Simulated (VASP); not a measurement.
# Band gap of GaS: cutoff, mesh and cell, part 2 of 2

How far does the LDA gap of GaS depend on cutoff, mesh and cell? The starting structure is a measured crystal structure from the Crystallography Open Database. Cell and atoms stay as given unless a step says otherwise.

VASP 6.6.1.

Results so far: reference 1.431 eV; cell and atoms relaxed by LDA 1.370 eV; no band path 1.431 eV.

**5. Bands with a cutoff of 500 eV**

Level of this step: LDA; plane waves and PAW (Ga_d, S) (VASP).

Against step 2 the input has ENCUT = 500.

Contents of INCAR:

```
SYSTEM = GaS
PREC = Accurate
ENCUT = 500
EDIFF = 1E-06
NELM = 100
ISMEAR = 0
SIGMA = 0.03
LREAL = .FALSE.
ALGO = Normal
GGA = CA
NBANDS = 59
LORBIT = 11
LWAVE = .FALSE.
LCHARG = .FALSE.
KPAR = 4
```

Contents of POSCAR:

```
GaS
1.0
    3.5850000000      0.0000000000      0.0000000000
   -1.7925000000      3.1047010726      0.0000000000
    0.0000000000      0.0000000000     15.5000000000
Ga S
4 4
Direct
    0.6666666667      0.3333333333      0.8300000000
    0.3333333333      0.6666666667      0.3300000000
    0.6666666667      0.3333333333      0.6700000000
    0.3333333333      0.6666666667      0.1700000000
    0.6666666667      0.3333333333      0.4000000000
    0.3333333333      0.6666666667      0.9000000000
    0.6666666667      0.3333333333      0.1000000000
    0.3333333333      0.6666666667      0.6000000000
```

Contents of KPOINTS:

```
Automatic mesh
0
Gamma
8 8 2
0 0 0
```

Contents of KPOINTS_OPT:

```
Line mode
8
Line-mode
Reciprocal
  0.00000000   0.00000000   0.00000000 GAMMA
  0.50000000   0.00000000   0.00000000 M

  0.50000000   0.00000000   0.00000000 M
  0.33333333   0.33333333   0.00000000 K

  0.33333333   0.33333333   0.00000000 K
  0.00000000   0.00000000   0.00000000 GAMMA

  0.00000000   0.00000000   0.00000000 GAMMA
  0.00000000   0.00000000   0.50000000 A

  0.00000000   0.00000000   0.50000000 A
  0.50000000   0.00000000   0.50000000 L

  0.50000000   0.00000000   0.50000000 L
  0.33333333   0.33333333   0.50000000 H

  0.33333333   0.33333333   0.50000000 H
  0.00000000   0.00000000   0.50000000 A

  0.50000000   0.00000000   0.50000000 L
  0.50000000   0.00000000   0.00000000 M

  0.33333333   0.33333333   0.00000000 K
  0.33333333   0.33333333   0.50000000 H
```

PAW data sets: Ga_d and S (LDA family, release 64).

Run with:

```console
$ mpirun -np 4 vasp_std
```

The log of the run:

```text
[... set-up lines as in an earlier step ...]
 entering main loop
       N       E                     dE             d eps       ncg     rms          rms(c)
DAV:   1     0.740839811581E+03    0.74084E+03   -0.31806E+04  2717   0.185E+03
DAV:   2     0.105634286940E+03   -0.63521E+03   -0.58004E+03  2432   0.546E+02
DAV:   3    -0.287692893030E+02   -0.13440E+03   -0.12861E+03  2805   0.166E+02
DAV:   4    -0.389758741338E+02   -0.10207E+02   -0.10080E+02  2936   0.468E+01
[...]
DAV:  11    -0.382925918850E+02    0.67668E-05   -0.41616E-04  2842   0.924E-02    0.338E-02
DAV:  12    -0.382925919354E+02   -0.50488E-07   -0.68444E-05  3021   0.431E-02    0.477E-02
DAV:  13    -0.382925922211E+02   -0.28563E-06   -0.89240E-06  3141   0.226E-02
   1 F= -.38292592E+02 E0= -.38292592E+02  d E =-.935053E-16
 Start KPOINTS_OPT (optional k-point list driver)
k-point batch [1-20\72]
       N       E                     dE             ncg
DAV:   1     0.534328293843E+04   -0.34106E+05     2740
DAV:   2    -0.752853234522E+04   -0.12872E+05     2448
DAV:   3    -0.101814684601E+05   -0.26529E+04     2834
DAV:   4    -0.103755574023E+05   -0.19409E+03     2920
DAV:   5    -0.103831345899E+05   -0.75772E+01     3264
DAV:   6    -0.103834020738E+05   -0.26748E+00     3141
DAV:   7    -0.103834064856E+05   -0.44118E-02     3341
DAV:   8    -0.103834065842E+05   -0.98642E-04     3161
DAV:   9    -0.103834065852E+05   -0.92967E-06     2154
[...]
k-point batch [61-72\72]
       N       E                     dE             ncg
DAV:   1     0.145283817892E+05   -0.28975E+05     1621
DAV:   2     0.679493598340E+04   -0.77334E+04     1456
DAV:   3     0.521409536404E+04   -0.15808E+04     1680
DAV:   4     0.509975224410E+04   -0.11434E+03     1714
DAV:   5     0.509440295753E+04   -0.53493E+01     1992
DAV:   6     0.509421653696E+04   -0.18642E+00     1927
DAV:   7     0.509421357560E+04   -0.29614E-02     2029
DAV:   8     0.509421351423E+04   -0.61364E-04     1903
DAV:   9     0.509421351364E+04   -0.59387E-06     1333
```

It took 4.1 min on 4 MPI ranks of Intel Xeon Platinum 8488C (Sapphire Rapids), shared host; peak memory 1.6 GiB; 16 min of CPU time.

From OUTCAR (step 5):

```text
  Total       -2.7981454     -2.7981454     -3.3951293      0.0000000     -0.0000000     -0.0000000
  in kB      -25.9860467    -25.9860467    -31.5301658      0.0000000     -0.0000000     -0.0000000
  external PRESSURE =     -27.8340864 kB  Pullay stress =       0.0000000 kB

 POSITION                                       TOTAL-FORCE (eV/Angst)
 -----------------------------------------------------------------------------------
      1.79250      1.03490     12.86500         0.000000      0.000000     -0.166830
     -0.00000      2.06980      5.11500        -0.000000      0.000000     -0.166830
      1.79250      1.03490     10.38500         0.000000      0.000000      0.166830
     -0.00000      2.06980      2.63500        -0.000000      0.000000      0.166830
      1.79250      1.03490      6.20000         0.000000      0.000000     -0.244613
     -0.00000      2.06980     13.95000         0.000000     -0.000000     -0.244613
      1.79250      1.03490      1.55000        -0.000000      0.000000      0.244613
     -0.00000      2.06980      9.30000        -0.000000      0.000000      0.244613
 -----------------------------------------------------------------------------------
    total drift:                               -0.000000      0.000000      0.000000

  FREE ENERGIE OF THE ION-ELECTRON SYSTEM (eV)
  ---------------------------------------------------
  free  energy   TOTEN  =       -38.2925922211 eV

  energy  without entropy=      -38.2925922211  energy(sigma->0) =      -38.29259222

[... 1 part as in an earlier step ...]

[... 2 further parts left out ...]
[key lines of the parts left out:]
E-fermi :   3.9415
```

With a cutoff of 500 eV the gap is 1.432 eV, +0.001 eV from the reference.

**6. Bands with a 10×10×2 mesh**

Against step 2 the input has a 10×10×2 mesh.

Edit INCAR of step 5 so:

```diff
@@ -2,3 +2,3 @@
 PREC = Accurate
-ENCUT = 500
+ENCUT = 350
 EDIFF = 1E-06
```

POSCAR is that of step 5.

Contents of KPOINTS:

```
Automatic mesh
0
Gamma
10 10 2
0 0 0
```

KPOINTS_OPT is that of step 5.

Run with:

```console
$ mpirun -np 4 vasp_std
```

The log of the run:

```text
[... set-up lines as in an earlier step ...]
 entering main loop
       N       E                     dE             d eps       ncg     rms          rms(c)
DAV:   1     0.639707611846E+03    0.63971E+03   -0.25988E+04  3765   0.151E+03
DAV:   2     0.777372026541E+02   -0.56197E+03   -0.51436E+03  3520   0.451E+02
DAV:   3    -0.318749079438E+02   -0.10961E+03   -0.10631E+03  3992   0.143E+02
DAV:   4    -0.391081885659E+02   -0.72333E+01   -0.71637E+01  4184   0.395E+01
[...]
DAV:  11    -0.382938303418E+02    0.44940E-05   -0.38980E-04  3917   0.920E-02    0.369E-02
DAV:  12    -0.382938278976E+02    0.24442E-05   -0.72437E-05  4256   0.444E-02    0.452E-02
DAV:  13    -0.382938280952E+02   -0.19755E-06   -0.99970E-06  4415   0.241E-02
   1 F= -.38293828E+02 E0= -.38293828E+02  d E =-.120096E-16
 Start KPOINTS_OPT (optional k-point list driver)
k-point batch [1-28\72]
       N       E                     dE             ncg
DAV:   1     0.463982340501E+04   -0.29812E+05     3819
DAV:   2    -0.110742024776E+05   -0.15714E+05     3480
DAV:   3    -0.141340713811E+05   -0.30599E+04     4072
DAV:   4    -0.143340676278E+05   -0.20000E+03     4053
DAV:   5    -0.143416072274E+05   -0.75396E+01     4664
DAV:   6    -0.143418646622E+05   -0.25743E+00     4451
DAV:   7    -0.143418686911E+05   -0.40288E-02     4744
DAV:   8    -0.143418687746E+05   -0.83531E-04     4405
DAV:   9    -0.143418687754E+05   -0.80956E-06     3040
[...]
k-point batch [57-72\72]
       N       E                     dE             ncg
DAV:   1     0.203637096244E+05   -0.33068E+05     2189
DAV:   2     0.115098545324E+05   -0.88539E+04     1976
DAV:   3     0.982432731906E+04   -0.16855E+04     2240
DAV:   4     0.971809432560E+04   -0.10623E+03     2424
DAV:   5     0.971404031547E+04   -0.40540E+01     2440
DAV:   6     0.971381539166E+04   -0.22492E+00     2748
DAV:   7     0.971381319553E+04   -0.21961E-02     2480
DAV:   8     0.971381313643E+04   -0.59101E-04     2696
DAV:   9     0.971381313595E+04   -0.47565E-06     1656
```

Run time: 2 min. Hardware: 4 MPI ranks; peak memory 1.3 GiB.

Parts of OUTCAR (step 6):

```text
  Total       -2.9323071     -2.9323071     -3.5186902      0.0000000     -0.0000000      0.0000000
  in kB      -27.2319908    -27.2319908    -32.6776610      0.0000000     -0.0000000      0.0000000
  external PRESSURE =     -29.0472142 kB  Pullay stress =       0.0000000 kB

 POSITION                                       TOTAL-FORCE (eV/Angst)
 -----------------------------------------------------------------------------------
      1.79250      1.03490     12.86500        -0.000000     -0.000000     -0.168081
     -0.00000      2.06980      5.11500         0.000000      0.000000     -0.168081
      1.79250      1.03490     10.38500        -0.000000     -0.000000      0.168081
     -0.00000      2.06980      2.63500         0.000000      0.000000      0.168081
      1.79250      1.03490      6.20000         0.000000     -0.000000     -0.244048
     -0.00000      2.06980     13.95000        -0.000000      0.000000     -0.244048
      1.79250      1.03490      1.55000         0.000000     -0.000000      0.244048
     -0.00000      2.06980      9.30000        -0.000000      0.000000      0.244048
 -----------------------------------------------------------------------------------
    total drift:                               -0.000000      0.000000      0.000000

  FREE ENERGIE OF THE ION-ELECTRON SYSTEM (eV)
  ---------------------------------------------------
  free  energy   TOTEN  =       -38.2938280952 eV

  energy  without entropy=      -38.2938280952  energy(sigma->0) =      -38.29382810

[... 1 part as in an earlier step ...]

[... 2 further parts left out ...]
[key lines of the parts left out:]
E-fermi :   3.9459
```

With a 10×10×2 mesh the gap is 1.431 eV, +0.000 eV from the reference.

**7. The runs compared**

```
                          run  gap (eV)  change (eV)  core minutes
                    reference     1.431            -          8.67
cell and atoms relaxed by LDA      1.37       -0.061          8.21
                 no band path     1.431          0.0          2.53
           a cutoff of 500 eV     1.432        0.001          16.4
               a 10×10×2 mesh     1.431          0.0          7.94
```

Core minutes are wall time times ranks of the run shown, on a shared host.

**8. What came out**

| Item | Value |
| --- | --- |
| reference gap | 1.431 eV |
| gap with cell and atoms relaxed by LDA | 1.370 eV |
| gap with no band path | 1.431 eV |
| gap with a cutoff of 500 eV | 1.432 eV |
| gap with a 10×10×2 mesh | 1.431 eV |

What this shows: Among the runs that read a gap along the path, the one with cell and atoms relaxed by LDA moves it most, by -0.061 eV. On finer settings it changes by +0.001 eV with a cutoff of 500 eV and +0.000 eV with a 10×10×2 mesh, not denser along every axis. The functional's own error isn't tested here. Further runs on this material are not shown.

[Lines on the potential files, build, host, timing and source positions are cut from VASP's logs without a mark.]

[Logs are printed without paths, hosts, clocks, repeated set-up lines and the standing remarks that a program may print on its own settings, such as how far it seeks lower states.]

[Hosts, paths, dates, database ids (printed as entryN), source tags and the programs' standing remarks are cut or masked in the printed files.]
